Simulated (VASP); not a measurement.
# TiRh3 (Pm-3m) in VASP: single point with PBEsol

Aim: the single point of TiRh3 with PBEsol.

Everything below comes from runs of VASP 6.6.1. Logs are shortened: lines on timing, memory, paths and dates and some standing lists are left out, and cuts for length are marked.

### Step 1. The cell of the first run

The structure is cubic, space group Pm-3m (No. 221). The conventional cell has a = 3.801 Å, b = 3.801 Å, c = 3.801 Å, α = 90.00°, β = 90.00°, γ = 90.00°. Ti (site symmetry m-3m) has 12 Rh at 2.69 Å within 3.5 Å. Within 3.5 Å of Rh (site symmetry 4/mmm) lie 4 Ti at 2.69 Å and 8 Rh at 2.69 Å.

### Step 2. Single point, PBEsol

The input, INCAR:

```
PREC = Accurate
ENCUT = 500
EDIFF = 1E-6
ISMEAR = 0
SIGMA = 0.1
LREAL = F
LASPH = T
NELM = 120
ALGO = Normal
ISIF = 2
LWAVE = F
LCHARG = F
GGA = PS
NBANDS = 36
GGA_COMPAT = F
```

The input, KPOINTS:

```
Automatic mesh
0
Gamma
  5 5 5
```

The input, POSCAR:

```
TiRh3
1.0
    3.8009600884      0.0000000000      0.0000000000
    0.0000000000      3.8009600884      0.0000000000
    0.0000000000      0.0000000000      3.8009600884
Ti Rh
1 3
Direct
    0.0000000000      0.0000000000      0.0000000000
    0.0000000000      0.5000000000      0.5000000000
    0.5000000000      0.0000000000      0.5000000000
    0.5000000000      0.5000000000      0.0000000000
```

Potentials or basis: VASP PAW PBE potentials, release 64 (Ti_sv, Rh_pv).

On the command line:

```
$ cat potpaw_PBE.64/Ti_sv/POTCAR potpaw_PBE.64/Rh_pv/POTCAR > POTCAR
$ mpirun -np 1 vasp_std > vasp.out
```

OUTCAR:

```text
PREC = Accurate
   ENCUT = 500
   EDIFF = 1E-6
   ISMEAR = 0
   LREAL = F
   LASPH = T
   NELM = 120
   ISIF = 2
   GGA = PS

 ion  position               nearest neighbor table
   1  0.000  0.000  0.000-   2 2.69   3 2.69   4 2.69   2 2.69   3 2.69   2 2.69   4 2.69   2 2.69
                             3 2.69   4 2.69   3 2.69   4 2.69
   2  0.000  0.500  0.500-   1 2.69   3 2.69   4 2.69   1 2.69   4 2.69   1 2.69   3 2.69   1 2.69
                             3 2.69   4 2.69   4 2.69   3 2.69
   3  0.500  0.000  0.500-   1 2.69   2 2.69   4 2.69   1 2.69   4 2.69   2 2.69   4 2.69   4 2.69
                             1 2.69   2 2.69   1 2.69   2 2.69
   4  0.500  0.500  0.000-   1 2.69   2 2.69   3 2.69   2 2.69   3 2.69   1 2.69   3 2.69   3 2.69
                             1 2.69   2 2.69   2 2.69   1 2.69

  LATTYP: Found a simple cubic cell.
 ALAT       =     3.8009600884

  Lattice vectors:

 A1 = (   3.8009600884,   0.0000000000,   0.0000000000)
 A2 = (   0.0000000000,   3.8009600884,   0.0000000000)
 A3 = (   0.0000000000,   0.0000000000,   3.8009600884)

Analysis of symmetry for initial positions (statically):
=====================================================================
 Subroutine PRICEL returns:
 Original cell was already a primitive cell.

 Routine SETGRP: Setting up the symmetry group for a
 simple cubic supercell.

 Subroutine GETGRP returns: Found 48 space group operations
 (whereof 48 operations were pure point group operations)
 out of a pool of 48 trial point group operations.

The static configuration has the point symmetry O_h .

Analysis of symmetry for dynamics (positions and initial velocities):
=====================================================================
 Subroutine PRICEL returns:
 Original cell was already a primitive cell.

 Routine SETGRP: Setting up the symmetry group for a
 simple cubic supercell.

 Subroutine GETGRP returns: Found 48 space group operations
 (whereof 48 operations were pure point group operations)
 out of a pool of 48 trial point group operations.

The dynamic configuration has the point symmetry O_h .

 Subroutine INISYM returns: Found 48 space group operations
 (whereof 48 operations are pure point group operations),
 and found     1 'primitive' translations

----------------------------------------------------------------------------------------

                                     Primitive cell

  volume of cell :      54.9136

  direct lattice vectors                    reciprocal lattice vectors
     3.800960088  0.000000000  0.000000000     0.263091423  0.000000000  0.000000000
     0.000000000  3.800960088  0.000000000     0.000000000  0.263091423  0.000000000
     0.000000000  0.000000000  3.800960088     0.000000000  0.000000000  0.263091423

  length of vectors
     3.800960088  3.800960088  3.800960088     0.263091423  0.263091423  0.263091423

  position of ions in fractional coordinates (direct lattice)
     0.000000000  0.000000000  0.000000000
     0.000000000  0.500000000  0.500000000
     0.500000000  0.000000000  0.500000000
     0.500000000  0.500000000  0.000000000

  ion indices of the primitive-cell ions
   primitive index   ion index
                 1           1
                 2           2
                 3           3
                 4           4

----------------------------------------------------------------------------------------

 KPOINTS: Automatic mesh

Automatic generation of k-mesh.
 Grid dimensions read from file:
 generate k-points for:    5    5    5

 Generating k-lattice:

  Cartesian coordinates                     Fractional coordinates (reciprocal lattice)
     0.052618285  0.000000000  0.000000000     0.200000000  0.000000000  0.000000000
     0.000000000  0.052618285  0.000000000     0.000000000  0.200000000  0.000000000
     0.000000000  0.000000000  0.052618285     0.000000000  0.000000000  0.200000000

  Length of vectors
     0.052618285  0.052618285  0.052618285

  Shift w.r.t. Gamma in fractional coordinates (k-lattice)
     0.000000000  0.000000000  0.000000000

 Subroutine IBZKPT returns following result:
 ===========================================

 Found     10 irreducible k-points:

 Following reciprocal coordinates:
            Coordinates               Weight
  0.000000  0.000000  0.000000      1.000000
  0.200000  0.000000  0.000000      6.000000
  0.400000  0.000000  0.000000      6.000000
  0.200000  0.200000  0.000000     12.000000
  0.400000  0.200000  0.000000     24.000000
  0.400000  0.400000  0.000000     12.000000
  0.200000  0.200000  0.200000      8.000000
  0.400000  0.200000  0.200000     24.000000
  0.400000  0.400000  0.200000     24.000000
  0.400000  0.400000  0.400000      8.000000
   k-points           NKPTS =     10   k-points in BZ     NKDIM =     10   number of bands    NBANDS=     36
   number of dos      NEDOS =    301   number of ions     NIONS =      4
   total plane-waves  NPLWV =  21952
   dimension x,y,z NGX =    28 NGY =   28 NGZ =   28
   dimension x,y,z NGXF=    56 NGYF=   56 NGZF=   56
   ions per type =               1   3
   NGX,Y,Z   is equivalent  to a cutoff of  12.25, 12.25, 12.25 a.u.
   NGXF,Y,Z  is equivalent  to a cutoff of  24.49, 24.49, 24.49 a.u.
 SYSTEM =  unknown system
   PREC   = accura    normal or accurate (medium, high low for compatibility)
   ISTART =      0    job   : 0-new  1-cont  2-samecut
   ICHARG =      2    charge: 1-file 2-atom 10-const
   ISPIN  =      1    spin polarized calculation?
   LNONCOLLINEAR =      F non collinear calculations
   LSORBIT =      F    spin-orbit coupling
   LASPH  =      T    aspherical Exc in radial PAW
   ENCUT  =  500.0 eV  36.75 Ry    6.06 a.u.   6.93  6.93  6.93*2*pi/ulx,y,z
   NELM   =    120;   NELMIN=  2; NELMDL= -5     # of ELM steps
   EDIFF  = 0.1E-05   stopping-criterion for ELM
   LREAL  =      F    real-space projection
   EDIFFG = 0.1E-04   stopping-criterion for IOM
   NSW    =      0    number of steps for IOM
   IBRION =     -1    ionic relax: 0-MD 1-quasi-New 2-CG
   NFREE  =      0    steps in history (QN), initial steepest desc. (CG)
   ISIF   =      2    stress and relaxation
   ISYM   =      2    0-nonsym 1-usesym 2-fastsym
   POTIM  = 0.5000    time-step for ionic-motion
   TEBEG  =    0.0;   TEEND  =   0.0 temperature during run
   PSTRESS=    0.0 pullay stress
   NELECT =      57.0000    total number of electrons
   NUPDOWN=      -1.0000    fix difference up-down
   EMIN   =  10.00;   EMAX   =-10.00  energy-range for DOS
   EFERMI =   0.00;   METHOD = LEGACY
   ISMEAR =     0;   SIGMA  =   0.10  broadening in eV -4-tet -1-fermi 0-gaus
   EFERMI_NEDOS =   21; number of points for ismear=-14 and -15
   IALGO  =     38    algorithm
   IMIX   =      4    mixing-type and parameters
     AMIX     =   0.40;   BMIX     =  1.00
     AMIX_MAG =   1.60;   BMIX_MAG =  1.00
  volume/ion in A,a.u.               =      13.73        92.64
  Fermi-wavevector in a.u.,A,eV,Ry     =   1.657575  3.132362 37.382745  2.747554
  Thomas-Fermi vector in A             =   2.745304
   LORBIT       =      0    0 simple, 1 ext, 2 COOP (PROOUT), +10 PAW based schemes
   GGA     = PS    functional components
   LHFCALC =     F    Hartree Fock is set to
   AEXX    =    0.0000 exact exchange contribution
   IVDW    =     0    specifies the selected vdW correction
   LEPSILON=     F    determine dielectric tensor
   LRPA    =     F    only Hartree local field effects (RPA)
 non-spin polarized calculation
 Gauss-broadening in eV      SIGMA  =   0.10
  energy-cutoff  :      500.00
  volume of cell :       54.91
 maximum number of plane-waves:      1400
 NGX is ok and might be reduce to    28
   NGX = 13   NGY = 13   NGZ = 13

 number of electron      57.0000053 magnetization

 Free energy of the ion-electron system (eV)
  ---------------------------------------------------
  ext. energy  EPLUGINS =         0.00000000
  ---------------------------------------------------
  free energy    TOTEN  =       -35.33402606 eV

  energy without entropy =      -35.31276516  energy(sigma->0) =      -35.32339561

 E-fermi :  11.3405     XC(G=0): -13.8764

 val. band max:       11.3133809054   @ k =   0.4000   0.2000   0.0000
 cond. band min:      11.4131705198   @ k =   0.4000   0.0000   0.0000
 fundamental gap:      0.0997896144
 Fermi energy:        11.3404877302

 k-point     1 :       0.0000    0.0000    0.0000
  band No.  band energies     occupation
      1     -45.3361      2.00000
      2     -35.2064      2.00000
      3     -35.2064      2.00000
      4     -35.2064      2.00000
      5     -34.9158      2.00000
      6     -34.9158      2.00000
[... 28 lines left out ...]
     35      14.9737      0.00000
     36      14.9737      0.00000

 k-point     2 :       0.2000    0.0000    0.0000
  band No.  band energies     occupation
      1     -45.3365      2.00000
      2     -35.1793      2.00000
      3     -35.1793      2.00000
      4     -35.1613      2.00000
      5     -34.9248      2.00000
      6     -34.9248      2.00000
[... 28 lines left out ...]
     35      14.7251      0.00000
     36      17.2640      0.00000

 k-point     3 :       0.4000    0.0000    0.0000
  band No.  band energies     occupation
      1     -45.3372      2.00000
      2     -35.1223      2.00000
      3     -35.1223      2.00000
      4     -35.0460      2.00000
      5     -34.9520      2.00000
      6     -34.9520      2.00000
[... 28 lines left out ...]
     35      14.7038      0.00000
     36      20.0530      0.00000
[... 196 lines left out ...]
 k-point     9 :       0.4000    0.4000    0.2000
  band No.  band energies     occupation
      1     -45.3355      2.00000
      2     -35.2232      2.00000
      3     -35.1548      2.00000
      4     -35.0878      2.00000
      5     -35.0719      2.00000
      6     -34.8815      2.00000
[... 28 lines left out ...]
     35      14.7737      0.00000
     36      15.8208      0.00000

 k-point    10 :       0.4000    0.4000    0.4000
  band No.  band energies     occupation
      1     -45.3339      2.00000
      2     -35.3002      2.00000
      3     -35.1625      2.00000
      4     -35.1625      2.00000
      5     -35.1614      2.00000
      6     -34.7748      2.00000
[... 28 lines left out ...]
     35      14.8632      0.00000
     36      14.8802      0.00000

------------------------ aborting loop because EDIFF is reached ----------------------------------------

  FORCE on cell =-STRESS in cart. coord.  units (eV):
  Direction    XX          YY          ZZ          XY          YZ          ZX
  --------------------------------------------------------------------------------------
  -------------------------------------------------------------------------------------
  Total       -0.1293713     -0.1293713     -0.1293713      0.0000000     -0.0000000      0.0000000
  in kB       -3.7745801     -3.7745801     -3.7745801      0.0000000     -0.0000000      0.0000000
  external PRESSURE =      -3.7745801 kB  Pullay stress =       0.0000000 kB

 VOLUME and BASIS-vectors are now :
 -----------------------------------------------------------------------------
  energy-cutoff  :      500.00
  volume of cell :       54.91
      direct lattice vectors                 reciprocal lattice vectors
     3.800960088  0.000000000  0.000000000     0.263091423  0.000000000  0.000000000
     0.000000000  3.800960088  0.000000000     0.000000000  0.263091423  0.000000000
     0.000000000  0.000000000  3.800960088     0.000000000  0.000000000  0.263091423

 POSITION                                       TOTAL-FORCE (eV/Angst)
 -----------------------------------------------------------------------------------
      0.00000      0.00000      0.00000         0.000000      0.000000      0.000000
      0.00000      1.90048      1.90048         0.000000      0.000000      0.000000
      1.90048      0.00000      1.90048         0.000000      0.000000      0.000000
      1.90048      1.90048      0.00000         0.000000      0.000000      0.000000
 -----------------------------------------------------------------------------------
    total drift:                                0.000000      0.000000      0.000000

  FREE ENERGIE OF THE ION-ELECTRON SYSTEM (eV)
  ---------------------------------------------------
  free  energy   TOTEN  =       -35.3340260571 eV

  energy  without entropy=      -35.3127651633  energy(sigma->0) =      -35.32339561
```

Wall time 22 s (1 thread of Intel Xeon (Emerald Rapids), shared host); peak memory 0.16 GiB.

What came out:

```yaml
Free_energy: -35.3340 eV
Pressure: -0.4 GPa
Band_gap_on_the_k_mesh: zero (an odd number of electrons rules out a gap without spin polarisation)
```

Caveat: the PAW data sets were made with another functional, which shifts forces and pressure a little.

The gap in the log of VASP goes by the Fermi energy; the results here count the filled bands.